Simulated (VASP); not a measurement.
# Li3Ag (I4/mmm) in VASP: single point with r2SCAN

Aim: the single point of Li3Ag with r2SCAN.

All numbers are computed with VASP 6.6.1; they aren't measurements. Logs are shortened: lines on timing, memory, paths and dates and some standing lists are left out, and cuts for length are marked.

**1. The cell of the first run**

Symmetry: I4/mmm, No. 139, tetragonal system. Conventional cell: a = 4.218 Å, b = 4.218 Å, c = 7.337 Å, α = 90.00°, β = 90.00°, γ = 90.00°. Li (site symmetry -4m2) has 10 Li at 2.80 to 3.67 Å and 4 Ag at 2.80 Å within 3.7 Å. Li (site symmetry 4/mmm) has 8 Li at 2.80 Å and 6 Ag at 2.98 to 3.67 Å within 3.7 Å. Within 3.7 Å of Ag (site symmetry 4/mmm) lie 14 Li at 2.80 to 3.67 Å.

**2. Single point, r2SCAN**

Contents of POSCAR:

```
Li3Ag
1.0
   -4.2182500000      4.2182500000      7.3371680000
    4.2182500000     -4.2182500000      7.3371680000
    2.1091250000      2.1091250000     -3.6685840000
Li Ag
12 4
Direct
    0.1250000000      0.3750000000      0.5000000000
    0.3750000000      0.1250000000      0.5000000000
    0.2500000000      0.2500000000      0.0000000000
    0.1250000000      0.8750000000      0.5000000000
    0.3750000000      0.6250000000      0.5000000000
    0.2500000000      0.7500000000      0.0000000000
    0.6250000000      0.3750000000      0.5000000000
    0.8750000000      0.1250000000      0.5000000000
    0.7500000000      0.2500000000      0.0000000000
    0.6250000000      0.8750000000      0.5000000000
    0.8750000000      0.6250000000      0.5000000000
    0.7500000000      0.7500000000      0.0000000000
    0.0000000000      0.0000000000      0.0000000000
    0.0000000000      0.5000000000      0.0000000000
    0.5000000000      0.0000000000      0.0000000000
    0.5000000000      0.5000000000      0.0000000000
```

Contents of INCAR.step1:

```
PREC = Accurate ; ENCUT = 830
ISMEAR = 1 ; SIGMA = 0.05
LREAL = F ; LASPH = T
NELM = 120 ; NBANDS = 54
GGA = PE ; ALGO = Normal
EDIFF = 1E-5 ; LWAVE = T
LCHARG = F ; GGA_COMPAT = F
```

Contents of INCAR.step2:

```
PREC = Accurate ; ENCUT = 830
EDIFF = 1E-6 ; ISMEAR = 1
SIGMA = 0.05 ; LREAL = F
LASPH = T ; NELM = 120
ALGO = Normal ; ISIF = 2
LWAVE = F ; LCHARG = T
METAGGA = R2SCAN ; LMIXTAU = T
LELF = T ; LVHAR = T
NBANDS = 54 ; ISTART = 1
GGA_COMPAT = F
```

Contents of KPOINTS:

```
regular mesh
0
Gamma
  2 2 4
```

Potentials or basis: VASP PAW PBE potentials, release 64 (Li_sv, Ag).

Command:

```console
$ cat potpaw_PBE.64/Li_sv/POTCAR potpaw_PBE.64/Ag/POTCAR > POTCAR
$ cp INCAR.step1 INCAR
$ mpirun -np 1 vasp_std > vasp.out
$ cp INCAR.step2 INCAR
$ mpirun -np 1 vasp_std > vasp.out
```

OUTCAR:

```text
PREC = Accurate
   ENCUT = 830
   EDIFF = 1E-6
   ISMEAR = 1
   LREAL = F
   LASPH = T
   NELM = 120
   ISIF = 2
   METAGGA = R2SCAN
   ISTART = 1

 ion  position               nearest neighbor table
   1  0.125  0.375  0.500-  16 2.80  13 2.80  14 2.80  14 2.80
   2  0.375  0.125  0.500-  16 2.80  13 2.80  15 2.80  15 2.80
   3  0.250  0.250  0.000-  16 2.98  14 2.98  15 2.98  13 2.98
   4  0.125  0.875  0.500-  15 2.80  14 2.80  13 2.80  13 2.80
   5  0.375  0.625  0.500-  15 2.80  14 2.80  16 2.80  16 2.80
   6  0.250  0.750  0.000-  15 2.98  13 2.98  16 2.98  14 2.98
   7  0.625  0.375  0.500-  14 2.80  15 2.80  16 2.80  16 2.80
   8  0.875  0.125  0.500-  14 2.80  15 2.80  13 2.80  13 2.80
   9  0.750  0.250  0.000-  14 2.98  13 2.98  16 2.98  15 2.98
  10  0.625  0.875  0.500-  13 2.80  16 2.80  15 2.80  15 2.80
  11  0.875  0.625  0.500-  13 2.80  16 2.80  14 2.80  14 2.80
  12  0.750  0.750  0.000-  13 2.98  14 2.98  15 2.98  16 2.98
  13  0.000  0.000  0.000-   1 2.80   2 2.80  10 2.80  11 2.80   4 2.80   8 2.80   4 2.80   8 2.80
                             3 2.98   9 2.98   6 2.98  12 2.98
  14  0.000  0.500  0.000-   4 2.80   5 2.80   7 2.80   8 2.80   1 2.80   1 2.80  11 2.80  11 2.80
                             6 2.98  12 2.98   9 2.98   3 2.98
  15  0.500  0.000  0.000-   7 2.80   8 2.80   4 2.80   5 2.80   2 2.80   2 2.80  10 2.80  10 2.80
                             9 2.98  12 2.98   6 2.98   3 2.98
  16  0.500  0.500  0.000-  10 2.80  11 2.80   1 2.80   2 2.80   5 2.80   7 2.80   5 2.80   7 2.80
                             6 2.98   3 2.98  12 2.98   9 2.98

  Warning from LATTYP: Got some problem with cell dimensions!
  Tried to take original basis but could not verify dimensions!
  LATTYP: Found a base centered monoclinic cell.
 ALAT       =     9.4562836456
 B/A-ratio  =     1.2617020773
 C/A-ratio  =     0.5000000000
 COS(beta)  =    -0.2040539341

  Lattice vectors:

 A1 = (  -2.1091250000,   6.3273750000,   3.6685840000)
 A2 = (   6.3273750000,  -2.1091250000,   3.6685840000)
 A3 = (   2.1091250000,   2.1091250000,  -3.6685840000)

Analysis of symmetry for initial positions (statically):
=====================================================================
 Subroutine PRICEL returns following result:

  LATTYP: Found a body centered tetragonal cell.
 ALAT       =     4.2182500000
 C/A-ratio  =     1.7393867125

  Lattice vectors:

 A1 = (  -2.1091250000,   2.1091250000,   3.6685840000)
 A2 = (   2.1091250000,  -2.1091250000,   3.6685840000)
 A3 = (   2.1091250000,   2.1091250000,  -3.6685840000)

   4 primitive cells build up your supercell.

 Routine SETGRP: Setting up the symmetry group for a
 base centered monoclinic supercell.

 Subroutine GETGRP returns: Found  4 space group operations
 (whereof  4 operations were pure point group operations)
 out of a pool of  4 trial point group operations.

The static configuration has the point symmetry C_2h.

Analysis of symmetry for dynamics (positions and initial velocities):
=====================================================================
 Subroutine PRICEL returns following result:

  LATTYP: Found a body centered tetragonal cell.
 ALAT       =     4.2182500000
 C/A-ratio  =     1.7393867125

  Lattice vectors:

 A1 = (  -2.1091250000,   2.1091250000,   3.6685840000)
 A2 = (   2.1091250000,  -2.1091250000,   3.6685840000)
 A3 = (   2.1091250000,   2.1091250000,  -3.6685840000)

   4 primitive cells build up your supercell.

 Routine SETGRP: Setting up the symmetry group for a
 base centered monoclinic supercell.

 Subroutine GETGRP returns: Found  4 space group operations
 (whereof  4 operations were pure point group operations)
 out of a pool of  4 trial point group operations.

The dynamic configuration has the point symmetry C_2h.

 Subroutine INISYM returns: Found  4 space group operations
 (whereof  4 operations are pure point group operations),
 and found     4 'primitive' translations

----------------------------------------------------------------------------------------

                                     Primitive cell

  volume of cell :      65.2774

  direct lattice vectors                    reciprocal lattice vectors
    -2.109125000  2.109125000  3.668584000     0.000000000  0.237065134  0.136292368
     2.109125000 -2.109125000  3.668584000     0.237065134  0.000000000  0.136292368
     2.109125000  2.109125000 -3.668584000     0.237065134  0.237065134  0.000000000

  length of vectors
     4.728141823  4.728141823  4.728141823     0.273451069  0.273451069  0.335260727

  position of ions in fractional coordinates (direct lattice)
     0.250000000  0.750000000  0.500000000
     0.750000000  0.250000000  0.500000000
     0.500000000  0.500000000  0.000000000
     0.000000000  0.000000000  0.000000000

  ion indices of the primitive-cell ions
   primitive index   ion index
                 1           1
                 2           2
                 3           3
                 4          14

----------------------------------------------------------------------------------------

 KPOINTS: regular mesh

Automatic generation of k-mesh.
 Grid dimensions read from file:
 generate k-points for:    2    2    4

 Generating k-lattice:

  Cartesian coordinates                     Fractional coordinates (reciprocal lattice)
     0.000000000  0.059266283  0.034073092     0.500000000  0.000000000 -0.000000000
     0.059266283  0.000000000  0.034073092     0.000000000  0.500000000 -0.000000000
     0.059266283  0.059266283  0.000000000     0.000000000  0.000000000  0.250000000

  Length of vectors
     0.068362767  0.068362767  0.083815182

  Shift w.r.t. Gamma in fractional coordinates (k-lattice)
     0.000000000  0.000000000  0.000000000

 -----------------------------------------------------------------------------
|                                                                             |
|           W    W    AA    RRRRR   N    N  II  N    N   GGGG   !!!           |
|           W    W   A  A   R    R  NN   N  II  NN   N  G    G  !!!           |
|           W    W  A    A  R    R  N N  N  II  N N  N  G       !!!           |
|           W WW W  AAAAAA  RRRRR   N  N N  II  N  N N  G  GGG   !            |
|           WW  WW  A    A  R   R   N   NN  II  N   NN  G    G                |
|           W    W  A    A  R    R  N    N  II  N    N   GGGG   !!!           |
|                                                                             |
|     Your reciprocal lattice and k-lattice belong to different lattice       |
|     classes:                                                                |
|                                                                             |
|        The reciprocal lattice is base-centered monoclinic,                  |
|        whereas your k-lattice is body-centered tetragonal.                  |
|                                                                             |
|     Results are often still useful ...                                      |
|                                                                             |
 -----------------------------------------------------------------------------

 Subroutine IBZKPT returns following result:
 ===========================================

 Found      9 irreducible k-points:

 Following reciprocal coordinates:
            Coordinates               Weight
  0.000000  0.000000  0.000000      1.000000
  0.500000  0.000000  0.000000      2.000000
  0.500000  0.500000  0.000000      1.000000
  0.000000  0.000000  0.250000      2.000000
  0.500000  0.000000  0.250000      4.000000
  0.500000  0.500000  0.250000      2.000000
  0.000000  0.000000  0.500000      1.000000
  0.500000 -0.000000  0.500000      2.000000
  0.500000  0.500000  0.500000      1.000000
   k-points           NKPTS =      9   k-points in BZ     NKDIM =      9   number of bands    NBANDS=     54
   number of dos      NEDOS =    301   number of ions     NIONS =     16
   total plane-waves  NPLWV = 388800
   dimension x,y,z NGX =    90 NGY =   90 NGZ =   48
   dimension x,y,z NGXF=   180 NGYF=  180 NGZF=   96
   ions per type =              12   4
   NGX,Y,Z   is equivalent  to a cutoff of  15.82, 15.82, 16.88 a.u.
   NGXF,Y,Z  is equivalent  to a cutoff of  31.64, 31.64, 33.75 a.u.
 SYSTEM =  unknown system
   PREC   = accura    normal or accurate (medium, high low for compatibility)
   ISTART =      1    job   : 0-new  1-cont  2-samecut
   ICHARG =      0    charge: 1-file 2-atom 10-const
   ISPIN  =      1    spin polarized calculation?
   LNONCOLLINEAR =      F non collinear calculations
   LSORBIT =      F    spin-orbit coupling
   LASPH  =      T    aspherical Exc in radial PAW
   ENCUT  =  830.0 eV  61.00 Ry    7.81 a.u.  22.21 22.21 11.11*2*pi/ulx,y,z
   NELM   =    120;   NELMIN=  2; NELMDL=  0     # of ELM steps
   EDIFF  = 0.1E-05   stopping-criterion for ELM
   LREAL  =      F    real-space projection
   EDIFFG = 0.1E-04   stopping-criterion for IOM
   NSW    =      0    number of steps for IOM
   IBRION =     -1    ionic relax: 0-MD 1-quasi-New 2-CG
   NFREE  =      0    steps in history (QN), initial steepest desc. (CG)
   ISIF   =      2    stress and relaxation
   ISYM   =      2    0-nonsym 1-usesym 2-fastsym
   POTIM  = 0.5000    time-step for ionic-motion
   TEBEG  =    0.0;   TEEND  =   0.0 temperature during run
   PSTRESS=    0.0 pullay stress
   NELECT =      80.0000    total number of electrons
   NUPDOWN=      -1.0000    fix difference up-down
   EMIN   =  10.00;   EMAX   =-10.00  energy-range for DOS
   EFERMI =   0.00;   METHOD = LEGACY
   ISMEAR =     1;   SIGMA  =   0.05  broadening in eV -4-tet -1-fermi 0-gaus
   EFERMI_NEDOS =   21; number of points for ismear=-14 and -15
   IALGO  =     38    algorithm
   IMIX   =      4    mixing-type and parameters
     AMIX     =   0.40;   BMIX     =  1.00
     AMIX_MAG =   1.60;   BMIX_MAG =  1.00
  volume/ion in A,a.u.               =      16.32       110.13
  Fermi-wavevector in a.u.,A,eV,Ry     =   1.103648  2.085592 16.572417  1.218038
  Thomas-Fermi vector in A             =   2.240109
   LORBIT       =      0    0 simple, 1 ext, 2 COOP (PROOUT), +10 PAW based schemes
   METAGGA = R2SCAN    functional components
   LHFCALC =     F    Hartree Fock is set to
   AEXX    =    0.0000 exact exchange contribution
   IVDW    =     0    specifies the selected vdW correction
   LEPSILON=     F    determine dielectric tensor
   LRPA    =     F    only Hartree local field effects (RPA)
 non-spin polarized calculation
 Methfessel and Paxton  Order N= 1 SIGMA  =   0.05
  energy-cutoff  :      830.00
  volume of cell :      261.11
 maximum number of plane-waves:     14208
 NGX is ok and might be reduce to    90
   NGX = 45   NGY = 45   NGZ = 23

 number of electron      79.9999997 magnetization

 Free energy of the ion-electron system (eV)
  ---------------------------------------------------
  ext. energy  EPLUGINS =         0.00000000
  ---------------------------------------------------
  free energy    TOTEN  =      -115.81340526 eV

  energy without entropy =     -115.81172956  energy(sigma->0) =     -115.81284669

 E-fermi :   3.1062     XC(G=0):  -9.4647

 val. band max:        3.0574734871   @ k =   0.5000  -0.0000   0.5000
 cond. band min:       3.1084213434   @ k =   0.5000   0.5000   0.5000
 fundamental gap:      0.0509478562
 Fermi energy:         3.1062002508

 k-point     1 :       0.0000    0.0000    0.0000
  band No.  band energies     occupation
      1     -44.7210      2.00000
      2     -44.7188      2.00000
      3     -44.7188      2.00000
      4     -44.7181      2.00000
      5     -44.4962      2.00000
      6     -44.4896      2.00000
[... 484 lines left out ...]
     51       9.2812      0.00000
     52       9.2812      0.00000
 [bands above 52 left out]

------------------------ aborting loop because EDIFF is reached ----------------------------------------

  FORCE on cell =-STRESS in cart. coord.  units (eV):
  Direction    XX          YY          ZZ          XY          YZ          ZX
  --------------------------------------------------------------------------------------
  -------------------------------------------------------------------------------------
  Total       -0.7878038     -0.7878038      2.8687909      0.0462983     -0.0062506     -0.0062505
  in kB       -4.8339881     -4.8339881     17.6029878      0.2840879     -0.0383538     -0.0383533
  external PRESSURE =       2.6450039 kB  Pullay stress =       0.0000000 kB

 VOLUME and BASIS-vectors are now :
 -----------------------------------------------------------------------------
  energy-cutoff  :      830.00
  volume of cell :      261.11
      direct lattice vectors                 reciprocal lattice vectors
    -4.218250000  4.218250000  7.337168000     0.000000000  0.118532567  0.068146184
     4.218250000 -4.218250000  7.337168000     0.118532567  0.000000000  0.068146184
     2.109125000  2.109125000 -3.668584000     0.237065134  0.237065134  0.000000000

 POSITION                                       TOTAL-FORCE (eV/Angst)
 -----------------------------------------------------------------------------------
      2.10912      0.00000      1.83429        -0.005063      0.005063     -0.000000
      0.00000      2.10912      1.83429         0.005063     -0.005063      0.000000
      0.00000      0.00000      3.66858         0.000000     -0.000000      0.000000
      4.21825     -2.10912      5.50288        -0.005063      0.005063      0.000000
      2.10913     -0.00000      5.50288         0.005063     -0.005063     -0.000000
      2.10912     -2.10912      7.33717         0.000000     -0.000000      0.000000
[... 8 lines left out ...]
     -2.10913      2.10913      3.66858         0.000000     -0.000000      0.000000
      0.00000      0.00000      7.33717         0.000000     -0.000000      0.000000
 -----------------------------------------------------------------------------------
    total drift:                                0.000000      0.000000     -0.000000

  FREE ENERGIE OF THE ION-ELECTRON SYSTEM (eV)
  ---------------------------------------------------
  free  energy   TOTEN  =      -115.8134052596 eV

  energy  without entropy=     -115.8117295634  energy(sigma->0) =     -115.81284669
```

Run time: 45 min. Hardware: 1 thread of Intel Xeon Platinum 8259CL at 2.50GHz (Skylake/Cascade Lake), shared host; peak memory 0.94 GiB.

What came out:

- Free energy: -115.8134 eV
- Pressure: 0.3 GPa
- Largest force: 0.007 eV/Å
- Band gap on the k mesh: zero (bands 40 and 41 overlap by 0.83 eV)

Forces on the atoms (eV/Å):
```
Li  -0.005  0.005  0.000
Li   0.005 -0.005  0.000
Li   0.000  0.000  0.000
Li  -0.005  0.005  0.000
Li   0.005 -0.005  0.000
Li   0.000  0.000  0.000
Li  -0.005  0.005  0.000
Li   0.005 -0.005  0.000
Li   0.000  0.000  0.000
Li  -0.005  0.005  0.000
Li   0.005 -0.005  0.000
Li   0.000  0.000  0.000
Ag   0.000  0.000  0.000
Ag   0.000  0.000  0.000
Ag   0.000  0.000  0.000
Ag   0.000  0.000  0.000
```

Stress tensor (GPa, compression positive):
```
-0.48  0.03  0.00
 0.03 -0.48  0.00
 0.00  0.00  1.76
```

Caveat: the k points lie up to 0.43 Å⁻¹ apart, too coarse for converged energies and pressures of a metal; the PAW data sets were made with another functional, which shifts forces and pressure a little.

The gap in the log of VASP goes by the Fermi energy; the results here count the filled bands.